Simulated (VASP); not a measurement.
# HgPd in VASP: further runs, part 2 of 2

VASP 6.6.1. Earlier steps stand in the parts before.

**3. Relaxation of the atoms, PBEsol**

INCAR

```
SYSTEM = HgPd
  PREC = Accurate
  ENCUT = 520
  EDIFF = 1E-6
  ISMEAR = -1
  SIGMA = 0.1
  LREAL = .False.
  LASPH = .True.
  NELM = 60
  ALGO = Normal
  ISIF = 2
  LWAVE = .False.
  LCHARG = .False.
  GGA = PS
  IBRION = 2
  NSW = 80
  EDIFFG = -0.02
```

KPOINTS

```
Automatic mesh
0
Gamma
  6 6 5
  0 0 0
```

POSCAR

```
HgPd
1.0
    3.0260000000      0.0000000000      0.0000000000
    0.0000000000      3.0260000000      0.0000000000
    0.0000000000      0.0000000000      3.7020000000
Hg Pd
1 1
Direct
    0.0000000000      0.0000000000      0.0000000000
    0.5000000000      0.5000000000      0.5270100000
```

Potentials or basis: VASP PAW PBE potentials, release 64 (Hg, Pd).

Started as:

```sh
> cat potpaw_PBE.64/Hg/POTCAR potpaw_PBE.64/Pd/POTCAR > POTCAR
> mpirun -np 1 vasp_std > vasp.out
```

OUTCAR:

```text
SYSTEM = HgPd
   PREC = Accurate
   ENCUT = 520
   EDIFF = 1E-6
   ISMEAR = -1
   LREAL = .False.
   LASPH = .True.
   NELM = 60
   ISIF = 2
   GGA = PS
   IBRION = 2
   NSW = 80
   EDIFFG = -0.02

 ion  position               nearest neighbor table
   1  0.000  0.000  0.000-   2 2.76   2 2.76   2 2.76   2 2.76   2 2.90   2 2.90   2 2.90   2 2.90

   2  0.500  0.500  0.527-   1 2.76   1 2.76   1 2.76   1 2.76   1 2.90   1 2.90   1 2.90   1 2.90

  LATTYP: Found a simple tetragonal cell.
 ALAT       =     3.0260000000
 C/A-ratio  =     1.2233972241

  Lattice vectors:

 A1 = (   3.0260000000,   0.0000000000,   0.0000000000)
 A2 = (   0.0000000000,   3.0260000000,   0.0000000000)
 A3 = (   0.0000000000,   0.0000000000,   3.7020000000)

Analysis of symmetry for initial positions (statically):
=====================================================================
 Subroutine PRICEL returns:
 Original cell was already a primitive cell.

 Routine SETGRP: Setting up the symmetry group for a
 simple tetragonal supercell.

 Subroutine GETGRP returns: Found  8 space group operations
 (whereof  8 operations were pure point group operations)
 out of a pool of 16 trial point group operations.

The static configuration has the point symmetry C_4v.

Analysis of symmetry for dynamics (positions and initial velocities):
=====================================================================
 Subroutine PRICEL returns:
 Original cell was already a primitive cell.

 Routine SETGRP: Setting up the symmetry group for a
 simple tetragonal supercell.

 Subroutine GETGRP returns: Found  8 space group operations
 (whereof  8 operations were pure point group operations)
 out of a pool of 16 trial point group operations.

The dynamic configuration has the point symmetry C_4v.

 Subroutine INISYM returns: Found  8 space group operations
 (whereof  8 operations are pure point group operations),
 and found     1 'primitive' translations

----------------------------------------------------------------------------------------

                                     Primitive cell

  volume of cell :      33.8980

  direct lattice vectors                    reciprocal lattice vectors
     3.026000000  0.000000000  0.000000000     0.330469266  0.000000000  0.000000000
     0.000000000  3.026000000  0.000000000     0.000000000  0.330469266  0.000000000
     0.000000000  0.000000000  3.702000000     0.000000000  0.000000000  0.270124257

  length of vectors
     3.026000000  3.026000000  3.702000000     0.330469266  0.330469266  0.270124257

  position of ions in fractional coordinates (direct lattice)
     0.000000000  0.000000000  0.000000000
     0.500000000  0.500000000  0.527010000

  ion indices of the primitive-cell ions
   primitive index   ion index
                 1           1
                 2           2

----------------------------------------------------------------------------------------

 KPOINTS: Automatic mesh

Automatic generation of k-mesh.
 Grid dimensions read from file:
 generate k-points for:    6    6    5

 Generating k-lattice:

[... 53 lines left out ...]
   ISTART =      0    job   : 0-new  1-cont  2-samecut
   ICHARG =      2    charge: 1-file 2-atom 10-const
   ISPIN  =      1    spin polarized calculation?
   LNONCOLLINEAR =      F non collinear calculations
   LSORBIT =      F    spin-orbit coupling
   LASPH  =      T    aspherical Exc in radial PAW
   ENCUT  =  520.0 eV  38.22 Ry    6.18 a.u.   5.63  5.63  6.88*2*pi/ulx,y,z
   NELM   =     60;   NELMIN=  2; NELMDL= -5     # of ELM steps
   EDIFF  = 0.1E-05   stopping-criterion for ELM
   LREAL  =      F    real-space projection
   EDIFFG = -.2E-01   stopping-criterion for IOM
   NSW    =     80    number of steps for IOM
   IBRION =      2    ionic relax: 0-MD 1-quasi-New 2-CG
   NFREE  =      1    steps in history (QN), initial steepest desc. (CG)
   ISIF   =      2    stress and relaxation
   ISYM   =      2    0-nonsym 1-usesym 2-fastsym
   POTIM  = 0.5000    time-step for ionic-motion
   TEBEG  =    0.0;   TEEND  =   0.0 temperature during run
   PSTRESS=    0.0 pullay stress
   NELECT =      22.0000    total number of electrons
   NUPDOWN=      -1.0000    fix difference up-down
   EMIN   =  10.00;   EMAX   =-10.00  energy-range for DOS
   EFERMI =   0.00;   METHOD = LEGACY
   ISMEAR =    -1;   SIGMA  =   0.10  broadening in eV -4-tet -1-fermi 0-gaus
   EFERMI_NEDOS =   21; number of points for ismear=-14 and -15
   IALGO  =     38    algorithm
   IMIX   =      4    mixing-type and parameters
     AMIX     =   0.40;   BMIX     =  1.00
     AMIX_MAG =   1.60;   BMIX_MAG =  1.00
  volume/ion in A,a.u.               =      16.95       114.38
  Fermi-wavevector in a.u.,A,eV,Ry     =   1.417395  2.678489 27.334231  2.009009
  Thomas-Fermi vector in A             =   2.538630
   LORBIT       =      0    0 simple, 1 ext, 2 COOP (PROOUT), +10 PAW based schemes
   GGA     = PS    functional components
   LHFCALC =     F    Hartree Fock is set to
   AEXX    =    0.0000 exact exchange contribution
   IVDW    =     0    specifies the selected vdW correction
   LEPSILON=     F    determine dielectric tensor
   LRPA    =     F    only Hartree local field effects (RPA)
 conjugate gradient relaxation of ions
 non-spin polarized calculation
  energy-cutoff  :      520.00
  volume of cell :       33.90
 maximum number of plane-waves:       926
 NGX is ok and might be reduce to    24
   NGX = 11   NGY = 11   NGZ = 13

--------------------------------------- Ionic step        1  -------------------------------------------

 number of electron      22.0000001 magnetization

 Free energy of the ion-electron system (eV)
  ---------------------------------------------------
  ext. energy  EPLUGINS =         0.00000000
  ---------------------------------------------------
  free energy    TOTEN  =        -6.94863827 eV

  energy without entropy =       -6.92697766  energy(sigma->0) =       -6.93780796

------------------------ aborting loop because EDIFF is reached ----------------------------------------

  FORCE on cell =-STRESS in cart. coord.  units (eV):
  Direction    XX          YY          ZZ          XY          YZ          ZX
  --------------------------------------------------------------------------------------
  -------------------------------------------------------------------------------------
  Total        0.3892556      0.3892556      0.2968022      0.0000000      0.0000000      0.0000000
  in kB       18.3980254     18.3980254     14.0282468      0.0000000      0.0000000      0.0000000
  external PRESSURE =      16.9414325 kB  Pullay stress =       0.0000000 kB
[... 59 lines left out ...]
--------------------------------------- Ionic step        3  -------------------------------------------

 number of electron      22.0000000 magnetization

 Free energy of the ion-electron system (eV)
  ---------------------------------------------------
  ext. energy  EPLUGINS =         0.00000000
  ---------------------------------------------------
  free energy    TOTEN  =        -6.98568791 eV

  energy without entropy =       -6.96397579  energy(sigma->0) =       -6.97483185

 E-fermi :   6.8509     XC(G=0): -12.7333

 val. band max:        6.6687301702   @ k =   0.5000   0.5000   0.0000
 cond. band min:       6.8558028417   @ k =   0.5000   0.0000   0.2000
 fundamental gap:      0.1870726715
 Fermi energy:         6.8508737984

 k-point     1 :       0.0000    0.0000    0.0000
  band No.  band energies     occupation
      1      -3.0103      2.00000
      2      -1.7941      2.00000
      3      -1.5011      2.00000
      4      -0.1982      2.00000
      5      -0.1982      2.00000
      6       0.2983      2.00000
      7       3.4064      2.00000
      8       4.0465      2.00000
      9       5.2662      2.00000
     10       5.2662      2.00000
     11       5.3976      2.00000
     12       9.3996      0.00000
     13      14.9525      0.00000
     14      14.9525      0.00000
[... 401 lines left out ...]
      2      -1.5912      2.00000
      3      -0.5409      2.00000
      4      -0.2596      2.00000
      5       0.1090      2.00000
      6       2.3020      2.00000
      7       3.6976      2.00000
      8       4.4097      2.00000
      9       5.0103      2.00000
     10       5.2388      2.00000
     11       5.5371      2.00000
     12       6.1043      1.99886
     13       9.3574      0.00000
     14      11.5767      0.00000
     15      20.6298      0.00000

 [... further k-points ...]

------------------------ aborting loop because EDIFF is reached ----------------------------------------

  FORCE on cell =-STRESS in cart. coord.  units (eV):
  Direction    XX          YY          ZZ          XY          YZ          ZX
  --------------------------------------------------------------------------------------
  -------------------------------------------------------------------------------------
  Total        0.1860523      0.1860523      0.1669135      0.0000000      0.0000000      0.0000000
  in kB        8.7936938      8.7936938      7.8891042      0.0000000      0.0000000      0.0000000
  external PRESSURE =       8.4921640 kB  Pullay stress =       0.0000000 kB
[... 17 lines left out ...]
  FREE ENERGIE OF THE ION-ELECTRON SYSTEM (eV)
  ---------------------------------------------------
  free  energy   TOTEN  =        -6.9856879097 eV

  energy  without entropy=       -6.9639757934  energy(sigma->0) =       -6.97483185

 reached required accuracy - stopping structural energy minimisation
```

OSZICAR:

```text
N       E                     dE             d eps       ncg     rms          rms(c)
DAV:   1     0.145682942449E+03    0.14568E+03   -0.12147E+04   924   0.147E+03
DAV:   2    -0.471697477157E+01   -0.15040E+03   -0.14432E+03   928   0.335E+02
DAV:   3    -0.733167185174E+01   -0.26147E+01   -0.26082E+01  1117   0.517E+01
[... 21 lines left out ...]
DAV:   1    -0.698423091591E+01   -0.15174E-02   -0.28708E+00   914   0.120E+01    0.979E-02
DAV:   2    -0.698575903023E+01   -0.15281E-02   -0.16453E-02  1068   0.112E+00    0.627E-02
DAV:   3    -0.698572648823E+01    0.32542E-04   -0.18618E-04  1005   0.100E-01    0.479E-02
DAV:   4    -0.698568797858E+01    0.38510E-04   -0.15275E-04   984   0.771E-02    0.769E-03
DAV:   5    -0.698568790965E+01    0.68930E-07   -0.22570E-06   960   0.124E-02
   3 F= -.69856879E+01 E0= -.69748319E+01  d E =-.370496E-01
```

Run time: 22 s. Hardware: 1 thread of AMD EPYC 7R13 (Zen 3), shared host; peak memory 0.12 GiB.

What came out:

```yaml
Free_energy: -6.9857 eV
Energy_gained_by_relaxing: 18.5 meV/atom
Ionic_steps: 3
Pressure_after_relaxing: 0.8 GPa
Band_gap_on_the_k_mesh: zero (bands 11 and 12 overlap by 3.27 eV)
```

Step by step:
| step | energy change (eV) | largest force (eV/Å) | pressure (GPa) |
| --- | --- | --- | --- |
| 1 | 0.0000 | 0.7423 | 1.69 |
| 2 | -0.0341 | 0.2094 | 0.92 |
| 3 | -0.0370 | 0.0017 | 0.85 |

Final structure:
```
Hg Pd
1.0
     3.02600    0.00000    0.00000
     0.00000    3.02600    0.00000
     0.00000    0.00000    3.70200
Hg Pd
1 1
Direct
  0.00000 0.00000 0.01347
  0.50000 0.50000 0.51354
```

Caveat: the PAW data sets were made with another functional, which shifts forces and pressure a little; spin-orbit coupling is left out, which moves the levels of the heavy elements.

The gap in the log of VASP goes by the Fermi energy; the results here count the filled bands.